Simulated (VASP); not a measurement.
# A point defect in Bi2Se3 (Paraguanajuatite)

How easily does a point defect form in Bi2Se3 (Paraguanajuatite)? The host is relaxed first, then a supercell is run with and without the defect. The start is a cell from a database of measured crystal structures.

Method: r2SCAN; plane waves and PAW (Bi, Se), in the first sound run; inputs show where later runs differ, in VASP 6.6.1.

### Step 1. The host crystal

It takes space group R-3m (No. 166, trigonal). The conventional cell has a = 4.143 Å, b = 4.143 Å, c = 28.636 Å, α = 90.00°, β = 90.00°, γ = 120.00°. Nearest to Bi lie 6 Se at 2.85 to 3.07 Å. Se has 3 Bi at 2.85 Å nearest. Nearest to Se lie 6 Bi at 3.07 Å. Farther neighbours and most contacts between anions are not listed.

### Step 2. The host at zero pressure

The later steps need the crystal at this functional's own lattice; a raised cutoff keeps the stress reliable while the cell changes.

INCAR reads:

```
SYSTEM = Bi2Se3
PREC = Accurate
ENCUT = 350
EDIFF = 1E-06
NELM = 120
ISMEAR = 0
SIGMA = 0.05
LREAL = .FALSE.
ALGO = Normal
METAGGA = R2SCAN
LASPH = .TRUE.
NBANDS = 20
LORBIT = 11
LWAVE = .FALSE.
LCHARG = .FALSE.
KPAR = 4
IBRION = 2
NSW = 40
ISIF = 3
EDIFFG = -0.02
POTIM = 0.4
```

POSCAR reads:

```
Bi2Se3
1.0
    2.0715000000      1.1959810826      9.5453333333
   -2.0715000000      1.1959810826      9.5453333333
    0.0000000000     -2.3919621653      9.5453333333
Bi Se
2 3
Direct
    0.5992000000      0.5992000000      0.5992000000
    0.4008000000      0.4008000000      0.4008000000
    0.7883000000      0.7883000000      0.7883000000
    0.2117000000      0.2117000000      0.2117000000
    0.0000000000      0.0000000000      0.0000000000
```

KPOINTS reads:

```
Automatic mesh
0
Gamma
5 5 5
0 0 0
```

PAW data sets: Bi and Se (PBE family, release 64).

On the command line:

```console
$ mpirun -np 4 vasp_std
```

Output:

```text
[banner, memory and clock lines left out]
running    4 mpi-ranks, on    1 nodes
 distrk:  each k-point on    1 cores,    4 groups
 distr:  one band on    1 cores,    1 groups

 POSCAR found type information on POSCAR BiSe
 POSCAR found :  2 types and       5 ions
|                                                                             |
|               ----> ADVICE to this user running VASP <----                  |
|                                                                             |
|     You enforced a specific xc type in the INCAR file but a different       |
|     [... a line on the potential file left out ...]
|     I HOPE YOU KNOW WHAT YOU ARE DOING!                                     |
|                                                                             |

 LDA part: xc-table for (None), standard interpolation
 POSCAR, INCAR and KPOINTS ok, starting setup
 FFT: planning ... GRIDC
 FFT: planning ... GRID_SOFT
 FFT: planning ... GRID
 WAVECAR not read
 entering main loop
       N       E                     dE             d eps       ncg     rms          rms(c)
DAV:   1    -0.307449262854E+02   -0.30745E+02   -0.89079E+03   760   0.863E+02
DAV:   2    -0.157130933902E+03   -0.12639E+03   -0.12288E+03  1068   0.161E+02
DAV:   3    -0.166988133501E+03   -0.98572E+01   -0.97402E+01   896   0.486E+01
DAV:   4    -0.167207619126E+03   -0.21949E+00   -0.21897E+00  1016   0.760E+00
DAV:   5    -0.167210523125E+03   -0.29040E-02   -0.29022E-02   908   0.833E-01    0.682E+00
DAV:   6    -0.161919559721E+03    0.52910E+01   -0.34409E+00   832   0.947E+00    0.458E+00
DAV:   7    -0.162027149432E+03   -0.10759E+00   -0.56915E-01   868   0.411E+00    0.273E+00
DAV:   8    -0.162065050352E+03   -0.37901E-01   -0.10524E-01   884   0.169E+00    0.800E-01
DAV:   9    -0.162066654864E+03   -0.16045E-02   -0.62828E-03   980   0.685E-01    0.245E-01
DAV:  10    -0.162067165197E+03   -0.51033E-03   -0.28732E-03   808   0.295E-01    0.108E-01
DAV:  11    -0.162067204370E+03   -0.39172E-04   -0.33781E-04   972   0.118E-01    0.382E-02
DAV:  12    -0.162067236023E+03   -0.31653E-04   -0.97465E-05   856   0.707E-02    0.122E-02
DAV:  13    -0.162067239813E+03   -0.37893E-05   -0.13297E-05   852   0.250E-02    0.652E-03
DAV:  14    -0.162067240446E+03   -0.63315E-06   -0.13033E-06   492   0.775E-03
   1 F= -.16206724E+03 E0= -.16206724E+03  d E =-.162067E+03
 curvature:   0.00 expect dE= 0.000E+00 dE for cont linesearch  0.000E+00
 trial: gam= 0.00000 g(F)=  0.108E-02 g(S)=  0.288E-01 ort = 0.000E+00 (trialstep = 0.100E+01)
 search vector abs. value=  0.299E-01
 bond charge predicted
       N       E                     dE             d eps       ncg     rms          rms(c)
DAV:   1    -0.162104754257E+03   -0.37514E-01   -0.10057E+00   768   0.487E+00    0.113E+00
DAV:   2    -0.162083451640E+03    0.21303E-01   -0.82706E-02   844   0.141E+00    0.471E-01
DAV:   3    -0.162078598501E+03    0.48531E-02   -0.14950E-02   788   0.663E-01    0.174E-01
DAV:   4    -0.162077677843E+03    0.92066E-03   -0.23535E-03   868   0.241E-01    0.144E-01
DAV:   5    -0.162077536942E+03    0.14090E-03   -0.57121E-04  1144   0.111E-01    0.886E-02
DAV:   6    -0.162077527982E+03    0.89601E-05   -0.12932E-04   884   0.655E-02    0.146E-02
DAV:   7    -0.162077527457E+03    0.52461E-06   -0.23617E-05   828   0.293E-02    0.113E-02
DAV:   8    -0.162077527780E+03   -0.32296E-06   -0.28409E-06   624   0.974E-03
   2 F= -.16207753E+03 E0= -.16207753E+03  d E =-.102873E-01
[... from here on, the cycles between the ionic steps are left out ...]
   3 F= -.16207853E+03 E0= -.16207853E+03  d E =-.112929E-01
   4 F= -.16208192E+03 E0= -.16208192E+03  d E =-.338287E-02
   5 F= -.16208942E+03 E0= -.16208942E+03  d E =-.108840E-01
   6 F= -.16209291E+03 E0= -.16209291E+03  d E =-.143723E-01
   7 F= -.16209490E+03 E0= -.16209490E+03  d E =-.199816E-02
   8 F= -.16210013E+03 E0= -.16210013E+03  d E =-.722276E-02
   9 F= -.16210738E+03 E0= -.16210738E+03  d E =-.144793E-01
  10 F= -.16211120E+03 E0= -.16211120E+03  d E =-.182985E-01
  11 F= -.16211268E+03 E0= -.16211268E+03  d E =-.147483E-02
  12 F= -.16211377E+03 E0= -.16211377E+03  d E =-.256859E-02
  13 F= -.16211396E+03 E0= -.16211396E+03  d E =-.187138E-03
  14 F= -.16211406E+03 E0= -.16211406E+03  d E =-.290202E-03
 curvature:  -1.77 expect dE=-0.165E-03 dE for cont linesearch -0.370E-06
 trial: gam= 0.53134 g(F)=  0.409E-04 g(S)=  0.522E-04 ort =-0.703E-05 (trialstep = 0.154E+01)
 search vector abs. value=  0.152E-03
 bond charge predicted
       N       E                     dE             d eps       ncg     rms          rms(c)
DAV:   1    -0.162114263025E+03   -0.20080E-03   -0.11218E-02   768   0.523E-01    0.880E-02
DAV:   2    -0.162114153724E+03    0.10930E-03   -0.79434E-04   844   0.140E-01    0.422E-02
DAV:   3    -0.162114125380E+03    0.28344E-04   -0.10300E-04   800   0.557E-02    0.174E-02
DAV:   4    -0.162114118756E+03    0.66239E-05   -0.24008E-05   856   0.241E-02    0.120E-02
DAV:   5    -0.162114120100E+03   -0.13440E-05   -0.50921E-06   852   0.107E-02    0.754E-03
DAV:   6    -0.162114120892E+03   -0.79165E-06   -0.65778E-07   388   0.499E-03
  15 F= -.16211412E+03 E0= -.16211412E+03  d E =-.579215E-04
 trial-energy change:   -0.000058  1 .order   -0.000054   -0.000137    0.000030
 step:   1.2917(harm=  1.2601)  dis= 0.00125  next Energy=  -162.114123 (dE=-0.603E-04)
 reached required accuracy - stopping structural energy minimisation
```

Run time: 12 min. Hardware: 4 MPI ranks of Intel Xeon 6975P-C (Granite Rapids), shared host; peak memory 2.4 GiB.

The logs omit lines about the potential files and the build; timing stands in the text.

From OUTCAR (step 2):

```text
ion  position               nearest neighbor table
   1  0.599  0.599  0.599-   4 2.85   4 2.85   4 2.85   5 3.07   5 3.07   5 3.07
   2  0.401  0.401  0.401-   3 2.85   3 2.85   3 2.85   5 3.07   5 3.07   5 3.07
   3  0.788  0.788  0.788-   2 2.85   2 2.85   2 2.85
   4  0.212  0.212  0.212-   1 2.85   1 2.85   1 2.85
   5  0.000  0.000  0.000-   1 3.07   1 3.07   2 3.07   2 3.07   1 3.07   2 3.07

  LATTYP: Found a trigonal (rhomboedric) cell.
 ALAT       =     9.8404710987
 COS(alpha) =     0.9113725833

 Subroutine GETGRP returns: Found 12 space group operations
 (whereof 12 operations were pure point group operations)

The static configuration has the point symmetry D_3d.

 Found     19 irreducible k-points:

   k-points           NKPTS =     19   k-points in BZ     NKDIM =     19   number of bands    NBANDS=     20

   dimension x,y,z NGX =    60 NGY =   60 NGZ =   60
   dimension x,y,z NGXF=   120 NGYF=  120 NGZF=  120

   ENCUT  =  350.0 eV  25.72 Ry    5.07 a.u.  15.01 15.01 15.01*2*pi/ulx,y,z

   NELECT =      28.0000    total number of electrons

 k-points in reciprocal lattice and weights: Automatic mesh
   0.00000000  0.00000000  0.00000000       0.008
   0.20000000  0.00000000 -0.00000000       0.048
   0.40000000 -0.00000000 -0.00000000       0.048
   0.20000000  0.20000000 -0.00000000       0.048
   0.40000000  0.20000000 -0.00000000       0.096
  -0.40000000  0.20000000  0.00000000       0.096
  -0.20000000  0.20000000  0.00000000       0.048
   0.40000000  0.40000000 -0.00000000       0.048
  -0.40000000  0.40000000  0.00000000       0.048
[...]
0.40000000  0.40000000  0.40000000       0.016
  -0.40000000  0.40000000  0.40000000       0.048

 average (electrostatic) potential at core
       1 -68.6205       2 -68.6205       3 -58.7095       4 -58.7095       5 -58.5994

 E-fermi :   3.4750

 k-point     1 :       0.0000    0.0000    0.0000
  band No.  band energies     occupation
    ...
     10       1.7450      2.00000
     11       1.7450      2.00000
     12       2.2353      2.00000
     13       2.2353      2.00000
     14       3.2252      2.00000
     15       4.0974      0.00000
     16       5.2386      0.00000
     17       5.2386      0.00000
     18       5.9076      0.00000
     19       6.3981      0.00000
    ...

 k-point     2 :       0.2000    0.0000   -0.0000
  band No.  band energies     occupation
    ...
     10       1.3759      2.00000
     11       2.1244      2.00000
     12       2.2342      2.00000
     13       2.2912      2.00000
     14       2.8883      2.00000
     15       5.0282      0.00000
     16       5.6291      0.00000
     17       5.8358      0.00000
     18       6.2872      0.00000
     19       6.7821      0.00000
    ...

 k-point     3 :       0.4000   -0.0000   -0.0000
  band No.  band energies     occupation
    ...
     10       0.7297      2.00000
     11       0.9766      2.00000
     12       1.8355      2.00000
     13       2.1645      2.00000
     14       2.7512      2.00000
     15       4.8001      0.00000
     16       5.9116      0.00000
     17       6.4116      0.00000
     18       6.8490      0.00000
     19       7.6935      0.00000
    ...

  Total        0.0617183      0.0617183      0.0138370      0.0000000     -0.0000000      0.0000000
  in kB        0.6524328      0.6524328      0.1462729      0.0000000     -0.0000000      0.0000000
  external PRESSURE =       0.4837128 kB  Pullay stress =       0.0000000 kB

  energy-cutoff  :      350.00
  volume of cell :      151.56
      direct lattice vectors                 reciprocal lattice vectors
     2.077073632  1.199199021 10.141324945     0.240723291  0.138981657  0.032868815
    -2.077073632  1.199199021 10.141324945    -0.240723291  0.138981657  0.032868815
     0.000000000 -2.398398042 10.141324945     0.000000000 -0.277963313  0.032868815

 POSITION                                       TOTAL-FORCE (eV/Angst)
 -----------------------------------------------------------------------------------
      0.00000     -0.00000     18.34887         0.000000      0.000000     -0.015705
      0.00000     -0.00000     12.07511         0.000000     -0.000000      0.015705
      0.00000     -0.00000     23.77136         0.000000     -0.000000      0.011473
      0.00000     -0.00000      6.65261         0.000000      0.000000     -0.011473
     -0.00000      0.00000      0.00000         0.000000      0.000000     -0.000000
 -----------------------------------------------------------------------------------
    total drift:                                0.000000      0.000000      0.000000

  FREE ENERGIE OF THE ION-ELECTRON SYSTEM (eV)
  ---------------------------------------------------
  free  energy   TOTEN  =      -162.1141208918 eV

  energy  without entropy=     -162.1141208918  energy(sigma->0) =     -162.11412089

 reached required accuracy - stopping structural energy minimisation

 total charge
# of ion       s       p       d       tot
------------------------------------------
    1        1.782   1.463   0.153   3.397
    2        1.782   1.463   0.153   3.397
    3        1.482   2.318   0.020   3.820
    4        1.482   2.318   0.020   3.820
    5        1.465   2.382   0.020   3.867
--------------------------------------------------
tot          7.993   9.943   0.365  18.301

[... 3 further parts left out ...]
```

The gap is read on the k-mesh alone, so it is an upper bound where the band edges lie off the mesh. The PAW data sets were made with PBE, which is usual practice but a small mismatch for other functionals. The data set Bi keeps the semicore shell frozen, which is cheaper and a little less accurate. The run keeps the 12 symmetry operations of its start, so it cannot find a distortion of lower symmetry.

Step by step:

| step | energy less that of the first step (eV) | largest force (eV/Å) | pressure (GPa) | volume (Å³) |
| --- | --- | --- | --- | --- |
| 1 | 0.0000 | 0.1054 | 1.25 | 141.89 |
| 2 | -0.0103 | 0.2613 | -0.43 | 145.57 |
| 3 | -0.0113 | 0.2136 | -0.05 | 144.70 |
| 4 | -0.0147 | 0.1811 | -0.05 | 145.00 |
| 5 | -0.0222 | 0.1492 | -0.04 | 145.89 |
| 6 | -0.0257 | 0.3484 | 0.01 | 147.67 |
| 7 | -0.0277 | 0.3347 | -0.02 | 147.92 |
| 8 | -0.0329 | 0.2894 | -0.12 | 148.66 |
| 9 | -0.0401 | 0.2001 | -0.30 | 150.13 |
| 10 | -0.0440 | 0.0298 | -0.57 | 153.08 |
| 11 | -0.0454 | 0.0813 | 0.33 | 151.47 |
| 12 | -0.0465 | 0.0364 | -0.04 | 152.10 |
| 13 | -0.0467 | 0.0224 | -0.04 | 152.01 |
| 14 | -0.0468 | 0.0230 | -0.05 | 151.87 |
| 15 | -0.0469 | 0.0157 | 0.05 | 151.56 |

| conventional cell, symmetrised | before | after | change |
| --- | --- | --- | --- |
| a (Å) | 4.143 | 4.154 | +0.3 % |
| b (Å) | 4.143 | 4.154 | +0.3 % |
| c (Å) | 28.636 | 30.424 | +6.2 % |
| volume (Å³/atom) | 28.38 | 30.31 | +6.8 % |

The atoms that moved most (Å, as changes of fractional coordinates times the final cell):

| atom | dx | dy | dz | length |
| --- | --- | --- | --- | --- |
| Se4 | 0.000 | 0.000 | 0.212 | 0.212 |
| Se3 | 0.000 | 0.000 | -0.212 | 0.212 |
| Bi1 | 0.000 | 0.000 | 0.119 | 0.119 |
| Bi2 | 0.000 | 0.000 | -0.119 | 0.119 |

The relaxed structure:

```xyz
5
Lattice="2.0771 1.1992 10.1413 -2.0771 1.1992 10.1413 0.0000 -2.3984 10.1413" Properties=species:S:1:pos:R:3 pbc="T T T"
Bi    0.0000    0.0000   18.3489
Bi    0.0000    0.0000   12.0751
Se    0.0000    0.0000   23.7714
Se    0.0000    0.0000    6.6526
Se    0.0000    0.0000    0.0000
```

This step gave:

| Item | Value |
| --- | --- |
| electronic cycles | 111 |
| electrons | 28 |
| free energy (TOTEN) | -162.1141 eV |
| Fermi energy | 3.475 eV |
| labelled metallic, from the levels on this mesh | no |
| gap on the k-mesh | 0.8722 eV |
| least direct gap on the k-mesh | 0.8722 eV |

The run ended after 15 ionic steps, 0.047 eV below its first step, once forces and stress met EDIFFG = -0.02.

An edge changed by 6 % against the database cell. Without a dispersion term, weakly bound directions of a crystal swell by this much or more.

(Part 1 of 7 ends here.)

[Lines on the potential files, build, host, timing and source positions are cut from VASP's logs without a mark.]

[Logs are printed without paths, hosts, clocks, repeated set-up lines and the standing remarks that a program may print on its own settings, such as how far it seeks lower states.]

[Hosts, paths, dates, database ids (printed as entryN), source tags and the programs' standing remarks are cut or masked in the printed files.]

[In band tables of VASP the shares of atoms and orbitals are scaled to a sum of 1 inside the atoms' spheres.]

[Runs that stopped without an error message from VASP are left out.]
